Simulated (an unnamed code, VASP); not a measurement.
# TmAgTe2 in two plane-wave programs, part 2 of 2

Wanted: the spread between two codes on one cell, functional and k mesh. The cell is taken from a series of runs on this material, whose earlier steps may have relaxed, scaled, displaced or heated it; both programs get it as it stands.

VASP 6.6.1 and the unnamed code.

So far: Set-up; the unnamed code: relaxation of cell and atoms, PBEsol, DFT+U.

In doubt: a part-filled 4f shell, where there is one, can sit in one of many states (step 2), so energies may not be the lowest and differences between runs may mislead.

### 3. VASP: relaxation of cell and atoms, PBEsol, DFT+U

Level of this step: PBEsol, DFT+U (Tm f 6 eV), spin-polarised from a ferromagnetic start; plane waves and PAW (Tm, Ag, Te) (VASP).

The same cell, functional, mesh and smearing now go to VASP, with its own data sets.

Lines of VASP's logs that name or quote its potential files are left out.

Input file INCAR:

```
SYSTEM = TmAgTe2
PREC = Accurate
ENCUT = 600
EDIFF = 1E-07
NELM = 200
ISMEAR = 0
SIGMA = 0.1
LREAL = .FALSE.
ALGO = Normal
GGA = PS
NBANDS = 32
ISPIN = 2
MAGMOM = 1.08 0 0.01 0
LDAU = .TRUE.
LDAUTYPE = 2
LDAUL = 3 -1 -1
LDAUU = 6 0 0
LDAUJ = 0 0 0
LDAUPRINT = 1
LASPH = .TRUE.
LMAXMIX = 6
AMIX = 0.2
BMIX = 1E-04
AMIX_MAG = 0.8
BMIX_MAG = 1E-04
LORBIT = 11
LWAVE = .FALSE.
LCHARG = .FALSE.
ISIF = 3
IBRION = 2
NSW = 80
EDIFFG = -0.005
GGA_COMPAT = .FALSE.
NELMIN = 4
KPAR = 2
```

Input file POSCAR:

```
TmAgTe2
1.0
    4.4531350000      0.0000000000      0.0000000000
   -2.2265670000      3.8565280000      0.0000000000
    0.0000000000      0.0000000000      7.3911660000
Tm Ag Te
1 1 2
Direct
    0.3333333017      0.6666667531      0.9812650670
    0.0000000000      0.0000000000      0.3906780067
    0.0000000000      0.0000000000      0.7652149877
    0.6666666983      0.3333332469      0.2228430535
```

Input file KPOINTS:

```
Automatic mesh
0
Gamma
6 6 4
0 0 0
```

Potentials, in the order of the species: Tm, Ag and Te (PBE family, release 64).

The run is started by

```bash
> mpirun -np 2 vasp_std
```

Numbers of over 12 decimals in the logs are rounded to 6 here.

The log of the run:

```text
[banner, memory and clock lines left out]
running    2 mpi-ranks, on    1 nodes
 distrk:  each k-point on    1 cores,    2 groups
 distr:  one band on    1 cores,    1 groups

 POSCAR found type information on POSCAR TmAgTe
 POSCAR found :  3 types and       4 ions
|                                                                             |
|               ----> ADVICE to this user running VASP <----                  |
|                                                                             |
|     You enforced a specific xc type in the INCAR file but a different       |
|     [... a line on the potential file left out ...]
|     I HOPE YOU KNOW WHAT YOU ARE DOING!                                     |
|                                                                             |

 LDA part: xc-table for (Slater+PW92), standard interpolation
 POSCAR, INCAR and KPOINTS ok, starting setup
 FFT: planning ... GRIDC
 FFT: planning ... GRID_SOFT
 FFT: planning ... GRID
 WAVECAR not read
 entering main loop
       N       E                     dE             d eps       ncg     rms          rms(c)
DAV:   1     0.362164447702E+03    0.36216E+03   -0.18335E+04  4600   0.809E+03
DAV:   2     0.480280827761E+02   -0.31414E+03   -0.29323E+03  4728   0.114E+03
DAV:   3    -0.684597604144E+01   -0.54874E+02   -0.53638E+02  4192   0.193E+02
DAV:   4    -0.143348985480E+02   -0.74889E+01   -0.74165E+01  4960   0.696E+01
DAV:   5    -0.166516110886E+02   -0.23167E+01   -0.23125E+01  5392   0.243E+01    0.369E+01
DAV:   6    -0.297312541591E+02   -0.13080E+02   -0.93120E+01  4944   0.549E+02    0.101E+02
DAV:   7    -0.156394834451E+02    0.14092E+02   -0.54014E+01  4456   0.117E+02    0.318E+01
DAV:   8    -0.214025645037E+02   -0.57631E+01   -0.48000E+00  5288   0.420E+01    0.661E+01
DAV:   9    -0.250483672007E+02   -0.36458E+01   -0.15869E+00  5912   0.202E+01    0.694E+01
DAV:  10    -0.186141135659E+02    0.64343E+01   -0.48013E+00  4992   0.589E+01    0.439E+01
[... 130 further cycles ...]
DAV: 141    -0.164661114680E+02   -0.29606E-04   -0.22526E-05  4896   0.364E-01    0.139E+00
DAV: 142    -0.164663461416E+02   -0.23467E-03   -0.14454E-04  4976   0.117E+00    0.114E+00
DAV: 143    -0.164663524205E+02   -0.62789E-05   -0.13382E-05  5184   0.122E-01    0.109E+00
DAV: 144    -0.164664522479E+02   -0.99827E-04   -0.21359E-05  5136   0.640E-01    0.909E-01
DAV: 145    -0.164665419954E+02   -0.89748E-04   -0.23803E-04  4992   0.151E+00    0.553E-01
DAV: 146    -0.164665925127E+02   -0.50517E-04   -0.12646E-04  5752   0.113E+00    0.294E-01
DAV: 147    -0.164666044249E+02   -0.11912E-04   -0.46771E-05  5920   0.244E-01    0.245E-01
DAV: 148    -0.164666060694E+02   -0.16444E-05   -0.75533E-06  5304   0.329E-02    0.278E-01
DAV: 149    -0.164666067841E+02   -0.71470E-06   -0.59260E-07  3872   0.383E-02    0.278E-01
DAV: 150    -0.164666068575E+02   -0.73419E-07   -0.92350E-08  2712   0.151E-02
   1 F= -.16466607E+02 E0= -.16457516E+02  d E =-.164666E+02  mag=     1.8587
[...]
11 F= -.16541561E+02 E0= -.16532641E+02  d E =-.129232E-02  mag=     1.8561
[...]
12 F= -.16541614E+02 E0= -.16532677E+02  d E =-.134552E-02  mag=     1.8560
[...]
13 F= -.16541688E+02 E0= -.16532760E+02  d E =-.740665E-04  mag=     1.8558
[...]
14 F= -.16541692E+02 E0= -.16532745E+02  d E =-.779564E-04  mag=     1.8558
[...]
15 F= -.16541690E+02 E0= -.16532741E+02  d E =-.756974E-04  mag=     1.8559
[...]
16 F= -.16541736E+02 E0= -.16532794E+02  d E =-.462488E-04  mag=     1.8562
 trial-energy change:   -0.000046  1 .order   -0.000058   -0.000090   -0.000026
 step:   1.4260(harm=  1.4260)  dis= 0.00276  next Energy=   -16.541753 (dE=-0.631E-04)
 bond charge predicted
       N       E                     dE             d eps       ncg     rms          rms(c)
DAV:   1    -0.165418376367E+02   -0.10180E-03   -0.54623E-03  5240   0.129E+00    0.285E-01
DAV:   2    -0.165419778011E+02   -0.14016E-03   -0.36826E-03  4528   0.176E+00    0.441E-01
DAV:   3    -0.165417525991E+02    0.22520E-03   -0.10013E-03  4304   0.106E+00    0.107E-01
DAV:   4    -0.165417476986E+02    0.49005E-05   -0.67307E-05  5432   0.986E-02    0.619E-02
DAV:   5    -0.165417444514E+02    0.32471E-05   -0.64263E-06  5848   0.587E-02    0.451E-02
DAV:   6    -0.165417410954E+02    0.33561E-05   -0.36908E-06  5112   0.687E-02    0.286E-02
DAV:   7    -0.165417390032E+02    0.20922E-05   -0.36750E-06  6080   0.327E-02    0.218E-02
DAV:   8    -0.165417379651E+02    0.10381E-05   -0.33052E-06  6016   0.457E-02    0.204E-02
DAV:   9    -0.165417381138E+02   -0.14872E-06   -0.95025E-07  5704   0.157E-02    0.182E-02
DAV:  10    -0.165417382536E+02   -0.13981E-06   -0.74783E-08  2768   0.749E-03    0.137E-02
DAV:  11    -0.165417384932E+02   -0.23961E-06   -0.15218E-07  3088   0.162E-02    0.550E-03
DAV:  12    -0.165417386709E+02   -0.17771E-06   -0.22704E-07  3320   0.160E-02    0.281E-03
DAV:  13    -0.165417386972E+02   -0.26268E-07   -0.13880E-07  2544   0.569E-03
  17 F= -.16541739E+02 E0= -.16532813E+02  d E =-.490953E-04  mag=     1.8562
 curvature:  -1.08 expect dE=-0.879E-05 dE for cont linesearch -0.572E-06
 trial: gam= 0.00000 g(F)=  0.806E-06 g(S)=  0.737E-05 ort =-0.842E-05 (trialstep = 0.110E+01)
 search vector abs. value=  0.818E-05
 reached required accuracy - stopping structural energy minimisation
```

Hardware: 2 MPI ranks of Intel Xeon 6975P-C (Granite Rapids), shared host.

Parts of OUTCAR (step 3):

```text
ion  position               nearest neighbor table
   1  0.333  0.667  0.981-   3 3.03   3 3.03   3 3.03   4 3.13   4 3.13   4 3.13
   2  0.000  0.000  0.391-   3 2.77   4 2.85   4 2.85   4 2.85
   3  0.000  0.000  0.765-   2 2.77   1 3.03   1 3.03   1 3.03
   4  0.667  0.333  0.223-   2 2.85   2 2.85   2 2.85   1 3.13   1 3.13   1 3.13

  LATTYP: Found a hexagonal cell.
 ALAT       =     4.4531350000
 C/A-ratio  =     1.6597668833

 Subroutine GETGRP returns: Found  6 space group operations
 (whereof  6 operations were pure point group operations)

The static configuration has the point symmetry C_3v.

 Found     24 irreducible k-points:

   k-points           NKPTS =     24   k-points in BZ     NKDIM =     24   number of bands    NBANDS=     32

   dimension x,y,z NGX =    36 NGY =   36 NGZ =   60
   dimension x,y,z NGXF=    72 NGYF=   72 NGZF=  120

   ENCUT  =  600.0 eV  44.10 Ry    6.64 a.u.   8.89  8.89 14.76*2*pi/ulx,y,z

   NELECT =      46.0000    total number of electrons

 k-points in reciprocal lattice and weights: Automatic mesh
   0.00000000  0.00000000  0.00000000       0.007
   0.16666667  0.00000000  0.00000000       0.042
   0.33333333  0.00000000  0.00000000       0.042
   0.50000000  0.00000000  0.00000000       0.021
   0.16666667  0.16666667  0.00000000       0.042
   0.33333333  0.16666667  0.00000000       0.083
   0.33333333  0.33333333  0.00000000       0.014
   0.00000000  0.00000000  0.25000000       0.014
   0.16666667  0.00000000  0.25000000       0.042
[...]
0.33333333  0.16666667  0.50000000       0.083
   0.33333333  0.33333333  0.50000000       0.014

atom =   1  type =  1  l = 3

 onsite density matrix

spin component  1

  0.9982 -0.0000 -0.0000  0.0014 -0.0000 -0.0000  0.0000
 -0.0000  1.0002  0.0000 -0.0000 -0.0000  0.0000  0.0000
 -0.0000  0.0000  0.9986 -0.0000  0.0000 -0.0000  0.0000
  0.0014 -0.0000 -0.0000  0.9987 -0.0000 -0.0000  0.0000
 -0.0000 -0.0000  0.0000 -0.0000  0.9986 -0.0000 -0.0000
 -0.0000  0.0000 -0.0000 -0.0000 -0.0000  1.0002 -0.0000
  0.0000  0.0000  0.0000  0.0000 -0.0000 -0.0000  0.9974

spin component  2

  0.9965  0.0000 -0.0000  0.0011 -0.0000  0.0000  0.0000
  0.0000  0.4395  0.0000 -0.0000 -0.4367  0.0000  0.0000
 -0.0000  0.0000  0.6565  0.0000  0.0000 -0.4367  0.0000
  0.0011 -0.0000  0.0000  0.9974  0.0000 -0.0000  0.0000
 -0.0000 -0.4367  0.0000  0.0000  0.6565 -0.0000 -0.0000
  0.0000  0.0000 -0.4367 -0.0000 -0.0000  0.4395 -0.0000
  0.0000  0.0000  0.0000  0.0000 -0.0000 -0.0000  0.9960

 occupancies and eigenvectors

  o =  0.0981  v =  0.0000  0.0000  0.0000  0.0000  0.0000  0.0000  0.0000  0.0000  0.5364 -0.4511  0.0000  0.4194 -0.5770  0.0000      0.0000  0.0000  0.0000  0.0000  0.0000  0.0000  0.0000  0.0000  0.0000  0.0000  0.0000  0.0000  0.0000  0.0000
  o =  0.0981  v =  0.0000  0.0000  0.0000  0.0000  0.0000  0.0000  0.0000 -0.0000 -0.5770 -0.4194 -0.0000 -0.4511 -0.5364  0.0000      0.0000  0.0000  0.0000  0.0000  0.0000  0.0000  0.0000  0.0000  0.0000  0.0000  0.0000  0.0000  0.0000  0.0000
  o =  0.9958  v =  0.0000  0.0000  0.0000  0.0000  0.0000  0.0000  0.0000  0.8281 -0.0000  0.0000 -0.5606  0.0000 -0.0000  0.0000      0.0000  0.0000  0.0000  0.0000  0.0000  0.0000  0.0000  0.0000  0.0000  0.0000  0.0000  0.0000  0.0000  0.0000
  o =  0.9960  v =  0.0000  0.0000  0.0000  0.0000  0.0000  0.0000  0.0000  0.0000  0.0000  0.0000 -0.0000 -0.0000 -0.0000 -1.0000      0.0000  0.0000  0.0000  0.0000  0.0000  0.0000  0.0000  0.0000  0.0000  0.0000  0.0000  0.0000  0.0000  0.0000
  o =  0.9970  v =  0.7698 -0.0000  0.0000 -0.6383  0.0000 -0.0000  0.0000  0.0000  0.0000  0.0000  0.0000  0.0000  0.0000  0.0000      0.0000  0.0000  0.0000  0.0000  0.0000  0.0000  0.0000  0.0000  0.0000  0.0000  0.0000  0.0000  0.0000  0.0000
  o =  0.9974  v = -0.0000  0.0000 -0.0001  0.0000  0.0000 -0.0000  1.0000  0.0000  0.0000  0.0000  0.0000  0.0000  0.0000  0.0000      0.0000  0.0000  0.0000  0.0000  0.0000  0.0000  0.0000  0.0000  0.0000  0.0000  0.0000  0.0000  0.0000  0.0000
  o =  0.9980  v =  0.0000  0.0000  0.0000  0.0000  0.0000  0.0000  0.0000 -0.0002 -0.4194 -0.5769 -0.0002  0.5364  0.4511 -0.0000      0.0000  0.0000  0.0000  0.0000  0.0000  0.0000  0.0000  0.0000  0.0000  0.0000  0.0000  0.0000  0.0000  0.0000
  o =  0.9980  v =  0.0000  0.0000  0.0000  0.0000  0.0000  0.0000  0.0000  0.0003  0.4511 -0.5364  0.0003 -0.5769  0.4194 -0.0000      0.0000  0.0000  0.0000  0.0000  0.0000  0.0000  0.0000  0.0000  0.0000  0.0000  0.0000  0.0000  0.0000  0.0000
  o =  0.9981  v =  0.0000  0.0000  0.0000  0.0000  0.0000  0.0000  0.0000 -0.5606  0.0003 -0.0000 -0.8281 -0.0004  0.0000 -0.0000      0.0000  0.0000  0.0000  0.0000  0.0000  0.0000  0.0000  0.0000  0.0000  0.0000  0.0000  0.0000  0.0000  0.0000
  o =  0.9986  v =  0.0000 -0.0117  0.7323 -0.0000 -0.6808  0.0125  0.0001  0.0000  0.0000  0.0000  0.0000  0.0000  0.0000  0.0000      0.0000  0.0000  0.0000  0.0000  0.0000  0.0000  0.0000  0.0000  0.0000  0.0000  0.0000  0.0000  0.0000  0.0000
  o =  0.9986  v = -0.0000  0.0125  0.6808  0.0001  0.7323  0.0117  0.0001  0.0000  0.0000  0.0000  0.0000  0.0000  0.0000  0.0000      0.0000  0.0000  0.0000  0.0000  0.0000  0.0000  0.0000  0.0000  0.0000  0.0000  0.0000  0.0000  0.0000  0.0000
  o =  0.9999  v =  0.6383  0.0005 -0.0000  0.7698 -0.0001  0.0000  0.0000  0.0000  0.0000  0.0000  0.0000  0.0000  0.0000  0.0000      0.0000  0.0000  0.0000  0.0000  0.0000  0.0000  0.0000  0.0000  0.0000  0.0000  0.0000  0.0000  0.0000  0.0000
  o =  1.0002  v =  0.0001 -0.4161 -0.0156  0.0001  0.0071  0.9091 -0.0000  0.0000  0.0000  0.0000  0.0000  0.0000  0.0000  0.0000      0.0000  0.0000  0.0000  0.0000  0.0000  0.0000  0.0000  0.0000  0.0000  0.0000  0.0000  0.0000  0.0000  0.0000
  o =  1.0002  v = -0.0003  0.9091 -0.0071 -0.0004 -0.0156  0.4161 -0.0000  0.0000  0.0000  0.0000  0.0000  0.0000  0.0000  0.0000      0.0000  0.0000  0.0000  0.0000  0.0000  0.0000  0.0000  0.0000  0.0000  0.0000  0.0000  0.0000  0.0000  0.0000

 average (electrostatic) potential at core
       1 -35.7100       2 -74.2737       3 -88.8303       4 -89.5316

 E-fermi :   4.3733

 spin component 1
 k-point     1 :       0.0000    0.0000    0.0000
  band No.  band energies     occupation
    ...
     17       0.0819      1.00000
     18       0.2697      1.00000
     19       0.2697      1.00000
     20       2.7466      1.00000
     21       2.7466      1.00000
     22       4.5179      0.02043
     23       4.6142      0.00033
     24       4.6142      0.00033
     25       6.0778      0.00000
     26       6.6046      0.00000
    ...

 k-point     2 :       0.1667    0.0000    0.0000
  band No.  band energies     occupation
    ...
     19       0.3195      1.00000
     20       2.1868      1.00000
     21       2.7608      1.00000
     22       3.1916      1.00000
     23       4.0929      0.99996
     24       4.4342      0.19460
     25       6.2093      0.00000
     26       6.7051      0.00000
     27       7.1525      0.00000
     28       7.6537      0.00000
    ...

 k-point     3 :       0.3333    0.0000    0.0000
  band No.  band energies     occupation
    ...
     20       1.2148      1.00000
     21       2.1874      1.00000
     22       2.7474      1.00000
     23       3.3846      1.00000
     24       3.4172      1.00000
     25       5.9093      0.00000
     26       7.2931      0.00000
     27       7.7255      0.00000
     28       8.2146      0.00000
     29       9.0559      0.00000
    ...

 k-point     4 :       0.5000    0.0000    0.0000
  band No.  band energies     occupation
    ...
     20       1.8123      1.00000
     21       1.9163      1.00000
     22       2.4977      1.00000
     23       2.7022      1.00000
     24       3.1640      1.00000
     25       5.7471      0.00000
     26       7.4361      0.00000
     27       8.1136      0.00000
     28       8.1164      0.00000
     29       8.6282      0.00000
    ...

 k-point     5 :       0.1667    0.1667    0.0000
  band No.  band energies     occupation
    ...
     20       1.6440      1.00000
     21       2.1521      1.00000
     22       2.5683      1.00000
     23       3.3276      1.00000
     24       3.9842      1.00000
     25       6.4839      0.00000
     26       6.9751      0.00000
     27       7.3817      0.00000
     28       8.0326      0.00000
     29       8.8613      0.00000
    ...

 k-point     6 :       0.3333    0.1667    0.0000
  band No.  band energies     occupation
    ...
     20       1.4935      1.00000
     21       1.8103      1.00000
     22       2.2294      1.00000
     23       2.7797      1.00000
     24       3.2815      1.00000
     25       6.5523      0.00000
     26       7.2585      0.00000
     27       7.5478      0.00000
     28       8.1548      0.00000
     29       8.6601      0.00000
    ...

  Total        0.0166273      0.0166273     -0.0076246      0.0000000      0.0000000      0.0000000
  in kB        0.2222974      0.2222973     -0.1019359      0.0000000      0.0000000      0.0000000
  external PRESSURE =       0.1142196 kB  Pullay stress =       0.0000000 kB

  energy-cutoff  :      600.00
  volume of cell :      119.84
      direct lattice vectors                 reciprocal lattice vectors
     4.411619915 -0.000000006  0.000000000     0.226674106  0.130870328 -0.000000000
    -2.205809467  3.820574886 -0.000000000     0.000000000  0.261740715 -0.000000000
     0.000000000  0.000000000  7.110025798    -0.000000000 -0.000000000  0.140646466

 POSITION                                       TOTAL-FORCE (eV/Angst)
 -----------------------------------------------------------------------------------
     -0.00000      2.54705      7.00591         0.000000      0.000000      0.001046
      0.00000      0.00000      2.69993        -0.000000     -0.000000     -0.001302
      0.00000      0.00000      5.41251         0.000000     -0.000000      0.002763
      2.20581      1.27352      1.66131        -0.000000     -0.000000     -0.002507
 -----------------------------------------------------------------------------------
    total drift:                                0.001137     -0.001128     -0.001952

  FREE ENERGIE OF THE ION-ELECTRON SYSTEM (eV)
  ---------------------------------------------------
  free  energy   TOTEN  =       -16.5417386972 eV

  energy  without entropy=      -16.5238864044  energy(sigma->0) =      -16.53281255

 reached required accuracy - stopping structural energy minimisation

 total charge
# of ion       s       p       d       f       tot
--------------------------------------------------
    1        2.140   5.962   0.538  12.165  20.805
    2        0.370   0.302   9.214   0.000   9.886
    3        1.344   2.105   0.022   0.000   3.471
    4        1.341   2.082   0.040   0.000   3.462
--------------------------------------------------
tot          5.195  10.451   9.814  12.165  37.625

 magnetization (x)
# of ion       s       p       d       f       tot
--------------------------------------------------
    1        0.004  -0.016   0.016   1.809   1.812
    2       -0.000  -0.000   0.004   0.000   0.004
    3       -0.000   0.003   0.000   0.000   0.003
    4       -0.000   0.005   0.000   0.000   0.005
--------------------------------------------------
tot          0.003  -0.009   0.020   1.809   1.823

[... 6 further parts left out ...]
```

CONTCAR:

```
TmAgTe2
   1.00000000000000
     4.4116199153557494   -0.0000000057063268    0.0000000000000000
    -2.2058094672810311    3.8205748859722295   -0.0000000000000000
     0.0000000000000000    0.0000000000000000    7.1100257981593407
  Tm              Ag              Te
     1     1     2
Direct
     0.3333333017000015    0.6666667531000030    0.9853569990433119
     0.0000000000000000    0.0000000000000000    0.3797359753117056
     0.0000000000000000    0.0000000000000000    0.7612501142721317
     0.6666666982999985    0.3333332468999970    0.2336580262728516
```

DFT+U on an f shell has many metastable occupations, and no search among them was made. The run keeps the 6 symmetry operations of its start, so it cannot find a distortion of lower symmetry.

### 4. Side by side

Known differences besides the potentials themselves: VASP starts from the moments at which the unnamed code ended; U acts on the PAW sphere in VASP and on atomic orbitals in the unnamed code, so only states and trends compare; VASP's second relaxation, with the basis of the relaxed cell, did not converge, so the first is compared; the data sets hold 74 valence electrons in the unnamed code (on its default PAW (the set named soft_2) files) and 46 in VASP; the cutoff is 420 eV in the unnamed code and 600 eV in VASP; the unnamed code makes its cores anew for this functional, VASP keeps those of its PBE data sets; the unnamed code adds a Pulay correction to the stress that steers its cell, VASP none; site moments are counted in spheres of each program's own size. Total energies have different zeros and are not compared.

The two programs side by side:

```
                                         quantity  unnamed   VASP  difference
                                      volume (Å³)  122.61  119.84     +2.31 %
edge a after relaxation, in the typed setting (Å)   4.433   4.412     +0.49 %
edge c after relaxation, in the typed setting (Å)   7.205   7.110     +1.33 %
                                total moment (μB)    1.12    1.86       -0.74
                               moment on Tm1 (μB)    1.08    1.81       -0.73
```

The two runs ended with unlike total or site moments, perhaps in different magnetic states; the other differences may follow from that, so they don't measure the programs' precision.

### 5. What came out

| Quantity | Value |
| --- | --- |
| difference in total moment (relaxation of cell and atoms, PBEsol, DFT+U) | -0.74 μB |
| difference in volume (relaxation of cell and atoms, PBEsol, DFT+U) | 2.3 % |

**Reading.** The difference in volume is 2.3 % (relaxation of cell and atoms, PBEsol, DFT+U). The data sets hold unlike numbers of valence electrons (74 in the unnamed code and 46 in VASP), so part of the differences may come from the potentials. The runs of the relaxation of cell and atoms, PBEsol, DFT+U pair ended with unlike moments, so it says little about numerical agreement. By the marks of this series, far apart in the relaxation of cell and atoms, PBEsol, DFT+U pair: the difference in volume, 2.3 %. What causes the difference of the relaxation of cell and atoms, PBEsol, DFT+U pair stays open here. VASP runs on this material, other cells and data sets included, that failed, so that no pair exists: relaxation of cell and atoms, PBEsol (timeout). How closely two codes agree says nothing of how well the functional describes the real material.

[Lines on the potential files, build, host, timing and source positions are cut from VASP's logs without a mark.]

[Logs are printed without paths, hosts, clocks, repeated set-up lines and the standing remarks that a program may print on its own settings, such as how far it seeks lower states.]

[Hosts, paths, dates, database ids (printed as entryN), source tags and the programs' standing remarks are cut or masked in the printed files.]

[VASP runs that did not converge can be left out without a line of their own.]
